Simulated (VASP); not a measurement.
# Na2ZnSe2 (P1) in VASP: a series of runs

Runs on Na2ZnSe2. Level: PBE. Tasks: single point.

All numbers are computed with VASP 6.6.1; they aren't measurements. Logs are shortened: lines on timing, memory, paths and dates and some standing lists are left out, and cuts for length are marked.

## Step 1: The crystal as given

The typed cell holds 20 atoms: a = 6.671 Å, b = 11.832 Å, c = 6.145 Å, α = 90.00°, β = 90.00°, γ = 90.00°.

The cell comes from a database or a generator and needn't be the stable form of this composition.

## Step 2: Single point, PBE

INCAR

```
ALGO = Fast
EDIFF = 1E-6
ENCUT = 520
GGA = PE
ISIF = 2
ISMEAR = -1
LASPH = True
LCHARG = False
LREAL = Auto
LWAVE = False
NBANDS = 92
NELM = 100
PREC = Accurate
SIGMA = 0.05
```

KPOINTS

```
k-points
0
Gamma
  2 1 2
```

POSCAR

```
Na2ZnSe2
1.0
    6.6710890000      0.0000000000      0.0000000000
    0.0000000000     11.8322520000      0.0000000000
    0.0000000000      0.0000000000      6.1448890000
Na Zn Se
8 4 8
Direct
    0.3708689841      0.1412833330      0.0708556330
    0.2440231273      0.3500348032      0.5131907183
    0.4345767235      0.8576558376      0.4882431562
    0.0751901226      0.6581164769      0.0670964113
    0.9073631007      0.6075681958      0.6353084653
    0.6615861368      0.8607913354     -0.0062165484
    0.8188318279      0.3573622333     -0.0852415723
    0.7075756297      0.1691732056      0.5125397709
    0.0229197962     -0.0112996241      0.2520468637
    0.0291106894     -0.0163113497      0.7712425725
    0.5322969009      0.4997949672      0.7333737029
    0.4152395508      0.5140018992      0.1752676086
    0.1874656447      0.1037587773      0.5155341293
    0.2496893686      0.3648079841     -0.0201630981
    0.7581220997      0.4018592572      0.4746871750
    0.7810868660      0.1330346920      0.0119937073
    0.6012511600      0.6506622746     -0.0067047590
    0.8337169539      0.8545879516      0.5397331018
    0.2504238813      0.8770012674      0.0250126569
    0.2745578720      0.6251303640      0.4592597197
```

Potentials or basis: VASP PAW PBE potentials, release 64 (Na_pv, Zn, Se).

Run with:

```bash
$ cat potpaw_PBE.64/Na_pv/POTCAR potpaw_PBE.64/Zn/POTCAR potpaw_PBE.64/Se/POTCAR > POTCAR
$ mpirun -np 1 vasp_std > vasp.out
```

OUTCAR:

```text
EDIFF = 1E-6
   ENCUT = 520
   GGA = PE
   ISIF = 2
   ISMEAR = -1
   LASPH = True
   LREAL = Auto
   NELM = 100
   PREC = Accurate

 ion  position               nearest neighbor table
   1  0.371  0.141  0.071-  16 2.76
   2  0.244  0.350  0.513-
   3  0.435  0.858  0.488-  18 2.68
   4  0.075  0.658  0.067-  20 2.78  12 2.91
   5  0.907  0.608  0.635-  20 2.69  11 2.87
   6  0.662  0.861  0.994-  17 2.52  19 2.76
   7  0.819  0.357  0.915-  16 2.73  11 2.78  15 2.78
   8  0.708  0.169  0.513-  15 2.78
   9  0.023  0.989  0.252-  13 2.38  19 2.45  18 2.69  16 2.77  10 2.96
  10  0.029  0.984  0.771-  13 2.37  18 2.46  19 2.49  16 2.84   9 2.96
  11  0.532  0.500  0.733-  17 2.44  15 2.48   7 2.78  20 2.83  12 2.83   5 2.87  14 2.90
  12  0.415  0.514  0.175-  17 2.32  20 2.38  14 2.40  11 2.83   4 2.91
  13  0.187  0.104  0.516-  10 2.37   9 2.38
  14  0.250  0.365  0.980-  12 2.40  11 2.90
  15  0.758  0.402  0.475-  11 2.48   8 2.78   7 2.78
  16  0.781  0.133  0.012-   7 2.73   1 2.76   9 2.77  10 2.84
  17  0.601  0.651  0.993-  12 2.32  11 2.44   6 2.52
  18  0.834  0.855  0.540-  10 2.46   3 2.68   9 2.69
  19  0.250  0.877  0.025-   9 2.45  10 2.49   6 2.76
  20  0.275  0.625  0.459-  12 2.38   5 2.69   4 2.78  11 2.83

  LATTYP: Found a simple orthorhombic cell.
 ALAT       =     6.1448890000
 B/A-ratio  =     1.0856321408
 C/A-ratio  =     1.9255436510

  Lattice vectors:

 A1 = (   0.0000000000,   0.0000000000,   6.1448890000)
 A2 = (   6.6710890000,   0.0000000000,   0.0000000000)
 A3 = (   0.0000000000,  11.8322520000,   0.0000000000)

Analysis of symmetry for initial positions (statically):
=====================================================================
 Subroutine PRICEL returns:
 Original cell was already a primitive cell.

 Routine SETGRP: Setting up the symmetry group for a
 simple orthorhombic supercell.

 Subroutine GETGRP returns: Found  1 space group operations
 (whereof  1 operations were pure point group operations)
 out of a pool of  8 trial point group operations.

The static configuration has the point symmetry C_1 .

Analysis of symmetry for dynamics (positions and initial velocities):
=====================================================================
 Subroutine PRICEL returns:
 Original cell was already a primitive cell.

 Routine SETGRP: Setting up the symmetry group for a
 simple orthorhombic supercell.

 Subroutine GETGRP returns: Found  1 space group operations
 (whereof  1 operations were pure point group operations)
 out of a pool of  8 trial point group operations.

The dynamic configuration has the point symmetry C_1 .

 Subroutine INISYM returns: Found  1 space group operations
 (whereof  1 operations are pure point group operations),
 and found     1 'primitive' translations

----------------------------------------------------------------------------------------

                                     Primitive cell

  volume of cell :     485.0407

  direct lattice vectors                    reciprocal lattice vectors
     6.671089000  0.000000000  0.000000000     0.149900563  0.000000000  0.000000000
     0.000000000 11.832252000  0.000000000     0.000000000  0.084514765  0.000000000
     0.000000000  0.000000000  6.144889000     0.000000000  0.000000000  0.162736870

  length of vectors
     6.671089000 11.832252000  6.144889000     0.149900563  0.084514765  0.162736870

  position of ions in fractional coordinates (direct lattice)
     0.370868984  0.141283333  0.070855633
     0.244023127  0.350034803  0.513190718
     0.434576724  0.857655838  0.488243156
     0.075190123  0.658116477  0.067096411
     0.907363101  0.607568196  0.635308465
     0.661586137  0.860791335  0.993783452
[... 12 lines left out ...]
     0.250423881  0.877001267  0.025012657
     0.274557872  0.625130364  0.459259720

  ion indices of the primitive-cell ions
   primitive index   ion index
                 1           1
                 2           2
                 3           3
                 4           4
                 5           5
                 6           6
[... 12 lines left out ...]
                19          19
                20          20

----------------------------------------------------------------------------------------

 KPOINTS: k-points

Automatic generation of k-mesh.
 Grid dimensions read from file:
 generate k-points for:    2    1    2

 Generating k-lattice:

  Cartesian coordinates                     Fractional coordinates (reciprocal lattice)
     0.074950282  0.000000000  0.000000000     0.500000000  0.000000000  0.000000000
     0.000000000  0.084514765  0.000000000     0.000000000  1.000000000  0.000000000
     0.000000000  0.000000000  0.081368435     0.000000000  0.000000000  0.500000000

  Length of vectors
     0.074950282  0.084514765  0.081368435

  Shift w.r.t. Gamma in fractional coordinates (k-lattice)
     0.000000000  0.000000000  0.000000000

 Subroutine IBZKPT returns following result:
 ===========================================

 Found      4 irreducible k-points:

 Following reciprocal coordinates:
            Coordinates               Weight
  0.000000  0.000000  0.000000      1.000000
  0.500000  0.000000  0.000000      1.000000
  0.000000  0.000000  0.500000      1.000000
  0.500000  0.000000  0.500000      1.000000
   k-points           NKPTS =      4   k-points in BZ     NKDIM =      4   number of bands    NBANDS=     92
   number of dos      NEDOS =    301   number of ions     NIONS =     20
   total plane-waves  NPLWV = 216000
   dimension x,y,z NGX =    50 NGY =   90 NGZ =   48
   dimension x,y,z NGXF=   100 NGYF=  180 NGZF=   96
   ions per type =               8   4   8
   NGX,Y,Z   is equivalent  to a cutoff of  12.46, 12.65, 12.99 a.u.
   NGXF,Y,Z  is equivalent  to a cutoff of  24.92, 25.29, 25.97 a.u.
 SYSTEM =  unknown system
   PREC   = accura    normal or accurate (medium, high low for compatibility)
   ISTART =      0    job   : 0-new  1-cont  2-samecut
   ICHARG =      2    charge: 1-file 2-atom 10-const
   ISPIN  =      1    spin polarized calculation?
   LNONCOLLINEAR =      F non collinear calculations
   LSORBIT =      F    spin-orbit coupling
   LASPH  =      T    aspherical Exc in radial PAW
   ENCUT  =  520.0 eV  38.22 Ry    6.18 a.u.  12.40 22.00 11.43*2*pi/ulx,y,z
   NELM   =    100;   NELMIN=  2; NELMDL= -5     # of ELM steps
   EDIFF  = 0.1E-05   stopping-criterion for ELM
   LREAL  =      T    real-space projection
   EDIFFG = 0.1E-04   stopping-criterion for IOM
   NSW    =      0    number of steps for IOM
   IBRION =     -1    ionic relax: 0-MD 1-quasi-New 2-CG
   NFREE  =      0    steps in history (QN), initial steepest desc. (CG)
   ISIF   =      2    stress and relaxation
   ISYM   =      2    0-nonsym 1-usesym 2-fastsym
   POTIM  = 0.5000    time-step for ionic-motion
   TEBEG  =    0.0;   TEEND  =   0.0 temperature during run
   PSTRESS=    0.0 pullay stress
   NELECT =     152.0000    total number of electrons
   NUPDOWN=      -1.0000    fix difference up-down
   EMIN   =  10.00;   EMAX   =-10.00  energy-range for DOS
   EFERMI =   0.00;   METHOD = LEGACY
   ISMEAR =    -1;   SIGMA  =   0.05  broadening in eV -4-tet -1-fermi 0-gaus
   EFERMI_NEDOS =   21; number of points for ismear=-14 and -15
   IALGO  =     68    algorithm
   IMIX   =      4    mixing-type and parameters
     AMIX     =   0.40;   BMIX     =  1.00
     AMIX_MAG =   1.60;   BMIX_MAG =  1.00
  volume/ion in A,a.u.               =      24.25       163.66
  Fermi-wavevector in a.u.,A,eV,Ry     =   1.111979  2.101336 16.823571  1.236498
  Thomas-Fermi vector in A             =   2.248548
   LORBIT       =      0    0 simple, 1 ext, 2 COOP (PROOUT), +10 PAW based schemes
   GGA     = PE    functional components
   LHFCALC =     F    Hartree Fock is set to
   AEXX    =    0.0000 exact exchange contribution
   IVDW    =     0    specifies the selected vdW correction
   LEPSILON=     F    determine dielectric tensor
   LRPA    =     F    only Hartree local field effects (RPA)
 non-spin polarized calculation
 RMM-DIIS sequential band-by-band and
  energy-cutoff  :      520.00
  volume of cell :      485.04
 maximum number of plane-waves:     13092
 NGX is ok and might be reduce to    50
   NGX = 25   NGY = 45   NGZ = 23

 number of electron     151.9999995 magnetization

 Free energy of the ion-electron system (eV)
  ---------------------------------------------------
  ext. energy  EPLUGINS =         0.00000000
  ---------------------------------------------------
  free energy    TOTEN  =       -58.40830930 eV

  energy without entropy =      -58.40830889  energy(sigma->0) =      -58.40830909

 E-fermi :   1.6536     XC(G=0):  -8.4236

 val. band max:        0.8901042422   @ k =   0.0000   0.0000   0.0000
 cond. band min:       2.3776883918   @ k =   0.0000   0.0000   0.0000
 fundamental gap:      1.4875841496
 Fermi energy:         1.6535619678

 k-point     1 :       0.0000    0.0000    0.0000
  band No.  band energies     occupation
      1     -22.7550      2.00000
      2     -22.7307      2.00000
      3     -22.6903      2.00000
      4     -22.3694      2.00000
      5     -22.3650      2.00000
      6     -22.3641      2.00000
[... 80 lines left out ...]
     87       5.6736      0.00000
     88       6.1539      0.00000

 k-point     2 :       0.5000    0.0000    0.0000
  band No.  band energies     occupation
      1     -22.7550      2.00000
      2     -22.7308      2.00000
      3     -22.6904      2.00000
      4     -22.3695      2.00000
      5     -22.3650      2.00000
      6     -22.3640      2.00000
[... 80 lines left out ...]
     87       5.8644      0.00000
     88       6.0741      0.00000

 k-point     3 :       0.0000    0.0000    0.5000
  band No.  band energies     occupation
      1     -22.7543      2.00000
      2     -22.7306      2.00000
      3     -22.6905      2.00000
      4     -22.3697      2.00000
      5     -22.3648      2.00000
      6     -22.3641      2.00000
[... 80 lines left out ...]
     87       5.9113      0.00000
     88       6.0960      0.00000

 k-point     4 :       0.5000    0.0000    0.5000
  band No.  band energies     occupation
      1     -22.7543      2.00000
      2     -22.7307      2.00000
      3     -22.6905      2.00000
      4     -22.3698      2.00000
      5     -22.3647      2.00000
      6     -22.3641      2.00000
[... 80 lines left out ...]
     87       5.9436      0.00000
     88       6.2126      0.00000
 [bands above 88 left out]

------------------------ aborting loop because EDIFF is reached ----------------------------------------

  FORCE on cell =-STRESS in cart. coord.  units (eV):
  Direction    XX          YY          ZZ          XY          YZ          ZX
  --------------------------------------------------------------------------------------
  -------------------------------------------------------------------------------------
  Total        4.7524810      5.9284441      4.7482617      3.7633304      0.0015071      0.0962673
  in kB       15.6983057     19.5827251     15.6843685     12.4309620      0.0049783      0.3179882
  external PRESSURE =      16.9884664 kB  Pullay stress =       0.0000000 kB

 VOLUME and BASIS-vectors are now :
 -----------------------------------------------------------------------------
  energy-cutoff  :      520.00
  volume of cell :      485.04
      direct lattice vectors                 reciprocal lattice vectors
     6.671089000  0.000000000  0.000000000     0.149900563  0.000000000  0.000000000
     0.000000000 11.832252000  0.000000000     0.000000000  0.084514765  0.000000000
     0.000000000  0.000000000  6.144889000     0.000000000  0.000000000  0.162736870

 POSITION                                       TOTAL-FORCE (eV/Angst)
 -----------------------------------------------------------------------------------
      2.47410      1.67170      0.43540        -0.237141     -0.235732     -0.156139
      1.62790      4.14170      3.15350        -0.377113     -0.068451     -0.257643
      2.89910     10.14800      3.00020        -0.708048     -0.023551      0.050145
      0.50160      7.78700      0.41230        -0.184117      0.187657      0.160645
      6.05310      7.18890      3.90390        -0.249564      0.371490     -0.446446
      4.41350     10.18510      6.10669         0.447032      1.228663     -0.034143
[... 12 lines left out ...]
      1.67060     10.37690      0.15370        -0.590891      0.349134     -0.169476
      1.83160      7.39670      2.82210         0.440212     -0.589789      0.923937
 -----------------------------------------------------------------------------------
    total drift:                               -0.032342      0.012798     -0.015308

  FREE ENERGIE OF THE ION-ELECTRON SYSTEM (eV)
  ---------------------------------------------------
  free  energy   TOTEN  =       -58.4083093023 eV

  energy  without entropy=      -58.4083088866  energy(sigma->0) =      -58.40830909
```

Wall time 8.8 min (1 thread of Intel Xeon Platinum 8375C at 2.90GHz (Ice Lake), shared host); peak memory 0.53 GiB.

What came out:

```
Free energy            : -58.4083 eV
Pressure               : 1.7 GPa
Largest force          : 1.735 eV/Å
Band gap on the k mesh : 1.49 eV, direct
```

Forces on the atoms (eV/Å):
```
Na  -0.237 -0.236 -0.156
Na  -0.377 -0.068 -0.258
Na  -0.708 -0.024  0.050
Na  -0.184  0.188  0.161
Na  -0.250  0.371 -0.446
Na   0.447  1.229 -0.034
Na   0.320 -0.162  0.658
Na   0.155 -0.427  0.015
Zn  -0.612 -0.116  0.014
Zn  -0.334 -0.034  0.373
Zn  -0.893  0.463 -0.763
Zn   0.082 -0.511  0.691
Se   0.883  0.813 -0.058
Se   0.580  0.618 -0.106
Se  -0.734  0.250  0.110
Se   0.566 -1.336  0.165
Se   1.136 -1.080 -0.743
Se   0.311  0.301 -0.426
Se  -0.591  0.349 -0.169
Se   0.440 -0.590  0.924
```

Stress tensor (GPa, compression positive):
```
1.57 1.24 0.03
1.24 1.96 0.00
0.03 0.00 1.57
```

Caveat: the k mesh is coarse (spacing up to 0.53 Å⁻¹), so the values aren't converged; forces of over 1 eV/Å show positions far from the minimum, so gaps and moduli don't describe the material at rest. Expect the measured gap to be larger: semilocal functionals such as PBE lack the derivative discontinuity.

[end of part 1 of 2]
